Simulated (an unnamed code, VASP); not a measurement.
**SiRu (P2_13) in two plane-wave programs**

One calculation is typed for both programs; each brings its own data sets. How far apart do they land? The cell is taken from a series of runs on this material, whose earlier steps may have relaxed, scaled, displaced or heated it; both programs get it as it stands.

Program: the unnamed code. Level of theory: plane waves, with VASP 6.6.1 beside it; r2SCAN. Results are calculated unless marked as measured.

### 1. Set-up

It takes space group P2_13 (No. 198, cubic). The conventional cell has a = 4.709 Å, b = 4.709 Å, c = 4.709 Å, α = 90.00°, β = 90.00°, γ = 90.00°. Nearest to Si lie 7 Ru at 2.38 to 2.70 Å. Nearest to Ru lie 7 Si at 2.38 to 2.70 Å. Farther neighbours are not listed.

### 2. VASP: relaxation of cell and atoms, r2SCAN

The relaxed volume is the usual yardstick between codes: in a stiff, nearly cubic crystal its relative difference is about their pressure difference at one cell divided by the bulk modulus.

Lines of VASP's logs that name or quote its potential files are left out.

Input file INCAR:

```
SYSTEM = SiRu
PREC = Accurate
ENCUT = 550
EDIFF = 1E-07
NELM = 120
ISMEAR = -1
SIGMA = 0.05
LREAL = .FALSE.
ALGO = Normal
METAGGA = R2SCAN
LASPH = .TRUE.
NBANDS = 44
LORBIT = 11
LWAVE = .FALSE.
LCHARG = .FALSE.
ISIF = 3
IBRION = 2
NSW = 80
EDIFFG = -0.005
GGA_COMPAT = .FALSE.
NELMIN = 4
EFERMI = MIDGAP
LMIXTAU = .TRUE.
KPAR = 2
```

Input file POSCAR:

```
SiRu
1.0
    4.7085950000      0.0000000000      0.0000000000
    0.0000000000      4.7085950000      0.0000000000
    0.0000000000      0.0000000000      4.7085950000
Si Ru
4 4
Direct
    0.1624223362      0.3375777700      0.6624222300
    0.3375777700      0.6624222300      0.1624223362
    0.6624222300      0.1624223362      0.3375777700
    0.8375778762      0.8375778762      0.8375778762
    0.8705945192      0.6294055870      0.3705946254
    0.6294055870      0.3705946254      0.8705945192
    0.3705946254      0.8705945192      0.6294055870
    0.1294054808      0.1294054808      0.1294054808
```

Input file KPOINTS:

```
Automatic mesh
0
Gamma
8 8 8
0 0 0
```

The projector-augmented-wave data sets are Si and Ru_pv (PBE family, release 64).

Run with:

```console
mpirun -np 2 vasp_std
```

Numbers of over 12 decimals in the logs are rounded to 6 here.

Log:

```text
[banner, memory and clock lines left out]
running    2 mpi-ranks, on    1 nodes
 distrk:  each k-point on    1 cores,    2 groups
 distr:  one band on    1 cores,    1 groups

 POSCAR found type information on POSCAR SiRu
 POSCAR found :  2 types and       8 ions
|                                                                             |
|               ----> ADVICE to this user running VASP <----                  |
|                                                                             |
|     You enforced a specific xc type in the INCAR file but a different       |
|     [... a line on the potential file left out ...]
|     I HOPE YOU KNOW WHAT YOU ARE DOING!                                     |
|                                                                             |

 LDA part: xc-table for (None), standard interpolation
 POSCAR, INCAR and KPOINTS ok, starting setup
 FFT: planning ... GRIDC
 FFT: planning ... GRID_SOFT
 FFT: planning ... GRID
 WAVECAR not read
 entering main loop
       N       E                     dE             d eps       ncg     rms          rms(c)
DAV:   1     0.688415207774E+03    0.68842E+03   -0.43422E+04  3976   0.180E+03
DAV:   2    -0.127001855072E+03   -0.81542E+03   -0.79712E+03  4104   0.513E+02
DAV:   3    -0.163815944782E+03   -0.36814E+02   -0.36075E+02  4788   0.995E+01
DAV:   4    -0.164542223621E+03   -0.72628E+00   -0.72430E+00  4712   0.130E+01
DAV:   5    -0.164559062377E+03   -0.16839E-01   -0.16835E-01  5512   0.193E+00    0.391E+01
DAV:   6    -0.144581891179E+03    0.19977E+02   -0.34579E+01  4368   0.414E+01    0.743E+00
DAV:   7    -0.141466921667E+03    0.31150E+01   -0.49596E+00  4380   0.144E+01    0.697E+00
DAV:   8    -0.141975586570E+03   -0.50866E+00   -0.69479E-01  4280   0.436E+00    0.270E+00
DAV:   9    -0.141998880383E+03   -0.23294E-01   -0.20191E-01  4420   0.240E+00    0.353E-01
DAV:  10    -0.142025165486E+03   -0.26285E-01   -0.55379E-02  4240   0.128E+00    0.230E-01
DAV:  11    -0.142031856759E+03   -0.66913E-02   -0.11155E-02  4300   0.634E-01    0.896E-02
DAV:  12    -0.142032701414E+03   -0.84465E-03   -0.17619E-03  4304   0.275E-01    0.560E-02
DAV:  13    -0.142032837591E+03   -0.13618E-03   -0.70252E-04  4368   0.158E-01    0.209E-02
DAV:  14    -0.142032826224E+03    0.11367E-04   -0.28813E-04  4216   0.105E-01    0.816E-03
DAV:  15    -0.142032814647E+03    0.11577E-04   -0.15417E-05  5072   0.273E-02    0.857E-03
DAV:  16    -0.142032809092E+03    0.55549E-05   -0.11352E-06  4120   0.697E-03    0.580E-03
DAV:  17    -0.142032809766E+03   -0.67423E-06   -0.94045E-07  4016   0.563E-03    0.141E-03
DAV:  18    -0.142032808142E+03    0.16242E-05   -0.82966E-07  3912   0.636E-03    0.557E-04
DAV:  19    -0.142032808073E+03    0.69322E-07   -0.59672E-08  2304   0.171E-03
   1 F= -.14203281E+03 E0= -.14203003E+03  d E =-.142033E+03
 curvature:   0.00 expect dE= 0.000E+00 dE for cont linesearch  0.000E+00
 trial: gam= 0.00000 g(F)=  0.104E-04 g(S)=  0.341E-04 ort = 0.000E+00 (trialstep = 0.100E+01)
 search vector abs. value=  0.444E-04
 bond charge predicted
       N       E                     dE             d eps       ncg     rms          rms(c)
DAV:   1    -0.142033536776E+03   -0.72863E-03   -0.15776E-02  4132   0.104E+00    0.251E-01
DAV:   2    -0.142032848696E+03    0.68808E-03   -0.52272E-03  4184   0.456E-01    0.643E-02
DAV:   3    -0.142032790947E+03    0.57749E-04   -0.24165E-04  4204   0.917E-02    0.217E-02
DAV:   4    -0.142032783233E+03    0.77136E-05   -0.65363E-05  4364   0.299E-02    0.736E-03
DAV:   5    -0.142032784543E+03   -0.13101E-05   -0.12378E-05  4332   0.225E-02    0.641E-03
DAV:   6    -0.142032781216E+03    0.33271E-05   -0.67818E-06  4232   0.150E-02    0.273E-03
DAV:   7    -0.142032784181E+03   -0.29645E-05   -0.32919E-06  4168   0.112E-02    0.673E-04
DAV:   8    -0.142032784524E+03   -0.34373E-06   -0.32263E-07  3552   0.369E-03    0.393E-04
DAV:   9    -0.142032784672E+03   -0.14736E-06   -0.35598E-08  2208   0.116E-03    0.206E-04
DAV:  10    -0.142032784726E+03   -0.54506E-07   -0.60561E-09  2120   0.416E-04
   2 F= -.14203278E+03 E0= -.14202999E+03  d E =0.233466E-04
 trial-energy change:    0.000023  1 .order    0.000019   -0.000044    0.000083
 step:   0.3083(harm=  0.3481)  dis= 0.00005  next Energy=  -142.032815 (dE=-0.673E-05)
 bond charge predicted
       N       E                     dE             d eps       ncg     rms          rms(c)
DAV:   1    -0.142033167366E+03   -0.38269E-03   -0.75395E-03  4120   0.720E-01    0.174E-01
DAV:   2    -0.142032836134E+03    0.33123E-03   -0.24835E-03  4172   0.315E-01    0.444E-02
DAV:   3    -0.142032812853E+03    0.23281E-04   -0.11402E-04  4184   0.630E-02    0.150E-02
DAV:   4    -0.142032811941E+03    0.91179E-06   -0.30975E-05  4352   0.206E-02    0.505E-03
DAV:   5    -0.142032813115E+03   -0.11744E-05   -0.58715E-06  4312   0.155E-02    0.448E-03
DAV:   6    -0.142032812795E+03    0.32031E-06   -0.32703E-06  4224   0.105E-02    0.188E-03
DAV:   7    -0.142032814573E+03   -0.17778E-05   -0.15753E-06  4140   0.777E-03    0.442E-04
DAV:   8    -0.142032814621E+03   -0.48014E-07   -0.14640E-07  2344   0.252E-03
   3 F= -.14203281E+03 E0= -.14203003E+03  d E =-.654821E-05
 curvature:  -0.17 expect dE=-0.603E-06 dE for cont linesearch -0.104E-06
 trial: gam=-0.03771 g(F)=  0.346E-05 g(S)=  0.190E-07 ort = 0.515E-05 (trialstep = 0.862E+00)
 search vector abs. value=  0.315E-05
 reached required accuracy - stopping structural energy minimisation
```

Parts of OUTCAR (step 2):

```text
ion  position               nearest neighbor table
   1  0.162  0.338  0.662-   5 2.38   7 2.41   6 2.41   8 2.41   7 2.70   8 2.70   6 2.70   2 2.93
                             3 2.93   4 2.93   3 2.93   2 2.93   4 2.93
   2  0.338  0.662  0.162-   6 2.38   5 2.41   7 2.41   8 2.41   5 2.70   8 2.70   7 2.70   1 2.93
                             3 2.93   4 2.93   3 2.93   1 2.93   4 2.93
   3  0.662  0.162  0.338-   7 2.38   6 2.41   5 2.41   8 2.41   6 2.70   8 2.70   5 2.70   1 2.93
                             2 2.93   4 2.93   1 2.93   2 2.93   4 2.93
   4  0.838  0.838  0.838-   8 2.38   6 2.41   7 2.41   5 2.41   6 2.70   5 2.70   7 2.70   2 2.93
                             3 2.93   1 2.93   3 2.93   1 2.93   2 2.93
   5  0.871  0.629  0.371-   1 2.38   4 2.41   2 2.41   3 2.41   2 2.70   4 2.70   3 2.70   6 2.88
                             7 2.88   8 2.88   6 2.88   7 2.88   8 2.88
   6  0.629  0.371  0.871-   2 2.38   4 2.41   3 2.41   1 2.41   3 2.70   4 2.70   1 2.70   5 2.88
                             7 2.88   8 2.88   5 2.88   7 2.88   8 2.88
   7  0.371  0.871  0.629-   3 2.38   4 2.41   1 2.41   2 2.41   1 2.70   4 2.70   2 2.70   5 2.88
                             6 2.88   8 2.88   6 2.88   5 2.88   8 2.88
   8  0.129  0.129  0.129-   4 2.38   2 2.41   3 2.41   1 2.41   2 2.70   1 2.70   3 2.70   5 2.88
                             6 2.88   7 2.88   7 2.88   5 2.88   6 2.88

  LATTYP: Found a simple cubic cell.
 ALAT       =     4.7085950000

 Subroutine GETGRP returns: Found 12 space group operations
 (whereof  3 operations were pure point group operations)

The static configuration has the point symmetry C_3 .
 The point group associated with its full space group is T   .

 Found     45 irreducible k-points:

   k-points           NKPTS =     45   k-points in BZ     NKDIM =     45   number of bands    NBANDS=     44

   dimension x,y,z NGX =    36 NGY =   36 NGZ =   36
   dimension x,y,z NGXF=    72 NGYF=   72 NGZF=   72

   ENCUT  =  550.0 eV  40.42 Ry    6.36 a.u.   9.00  9.00  9.00*2*pi/ulx,y,z

   NELECT =      72.0000    total number of electrons

 k-points in reciprocal lattice and weights: Automatic mesh
   0.00000000  0.00000000  0.00000000       0.002
   0.12500000  0.00000000  0.00000000       0.012
   0.25000000  0.00000000  0.00000000       0.012
   0.37500000  0.00000000  0.00000000       0.012
   0.50000000  0.00000000  0.00000000       0.006
   0.12500000  0.12500000  0.00000000       0.023
   0.25000000  0.12500000  0.00000000       0.023
  -0.12500000  0.25000000  0.00000000       0.023
   0.37500000  0.12500000  0.00000000       0.023
[...]
0.50000000  0.50000000  0.37500000       0.012
   0.50000000  0.50000000  0.50000000       0.002

 average (electrostatic) potential at core
       1 -80.4862       2 -80.4862       3 -80.4862       4 -80.4863       5 -72.5367
       6 -72.5367       7 -72.5367       8 -72.5367

 E-fermi :  12.3204

 k-point     1 :       0.0000    0.0000    0.0000
  band No.  band energies     occupation
    ...
     32      11.6517      2.00000
     33      11.6517      2.00000
     34      11.6517      2.00000
     35      11.8284      1.99989
     36      11.8284      1.99989
     37      13.3607      0.00000
     38      13.3607      0.00000
     39      13.3607      0.00000
     40      15.6187      0.00000
     41      15.6187      0.00000
    ...

 k-point     2 :       0.1250    0.0000    0.0000
  band No.  band energies     occupation
    ...
     32      11.3293      2.00000
     33      11.3845      2.00000
     34      11.7614      1.99997
     35      11.8240      1.99990
     36      12.0590      1.98932
     37      13.0254      0.00000
     38      13.2834      0.00000
     39      13.7383      0.00000
     40      15.3678      0.00000
     41      15.5628      0.00000
    ...

 k-point     3 :       0.2500    0.0000    0.0000
  band No.  band energies     occupation
    ...
     32      10.7818      2.00000
     33      11.1412      2.00000
     34      11.5891      2.00000
     35      11.8320      1.99989
     36      12.2070      1.81227
     37      12.7316      0.00054
     38      13.0732      0.00000
     39      14.2381      0.00000
     40      15.1545      0.00000
     41      15.3990      0.00000
    ...

  Total       -0.0010249     -0.0010249     -0.0010249      0.0000000     -0.0000000      0.0000000
  in kB       -0.0157265     -0.0157265     -0.0157265      0.0000000     -0.0000000      0.0000000
  external PRESSURE =      -0.0157265 kB  Pullay stress =       0.0000000 kB

  energy-cutoff  :      550.00
  volume of cell :      104.42
      direct lattice vectors                 reciprocal lattice vectors
     4.708974778  0.000000000 -0.000000000     0.212360449  0.000000000  0.000000000
    -0.000000000  4.708974778 -0.000000000     0.000000000  0.212360449  0.000000000
    -0.000000000 -0.000000000  4.708974778     0.000000000  0.000000000  0.212360449

 POSITION                                       TOTAL-FORCE (eV/Angst)
 -----------------------------------------------------------------------------------
      0.76479      1.58970      3.11928        -0.002079      0.002079     -0.002079
      1.58970      3.11928      0.76479         0.002079     -0.002079     -0.002079
      3.11928      0.76479      1.58970        -0.002079     -0.002079      0.002079
      3.94418      3.94418      3.94418         0.002079      0.002079      0.002079
      4.09957      2.96389      1.74508        -0.001287      0.001287     -0.001287
      2.96389      1.74508      4.09957         0.001287     -0.001287     -0.001287
      1.74508      4.09957      2.96389        -0.001287     -0.001287      0.001287
      0.60941      0.60941      0.60941         0.001287      0.001287      0.001287
 -----------------------------------------------------------------------------------
    total drift:                                0.000232      0.000273      0.000732

  FREE ENERGIE OF THE ION-ELECTRON SYSTEM (eV)
  ---------------------------------------------------
  free  energy   TOTEN  =      -142.0328146209 eV

  energy  without entropy=     -142.0272460405  energy(sigma->0) =     -142.03003033

 reached required accuracy - stopping structural energy minimisation

 total charge
# of ion       s       p       d       tot
------------------------------------------
    1        0.728   0.876   0.000   1.604
    2        0.728   0.876   0.000   1.604
    3        0.728   0.876   0.000   1.604
    4        0.728   0.876   0.000   1.604
    5        0.338   6.332   6.186  12.855
    6        0.338   6.332   6.186  12.855
    7        0.338   6.332   6.186  12.855
    8        0.338   6.332   6.186  12.855
--------------------------------------------------
tot          4.262  28.832  24.743  57.837

[... 3 further parts left out ...]
```

(Part 1 of 2 ends here.)

[Lines on the potential files, build, host, timing and source positions are cut from VASP's logs without a mark.]

[Logs are printed without paths, hosts, clocks, repeated set-up lines and the standing remarks that a program may print on its own settings, such as how far it seeks lower states.]

[Hosts, paths, dates, database ids (printed as entryN), source tags and the programs' standing remarks are cut or masked in the printed files.]

[VASP runs that did not converge can be left out without a line of their own.]
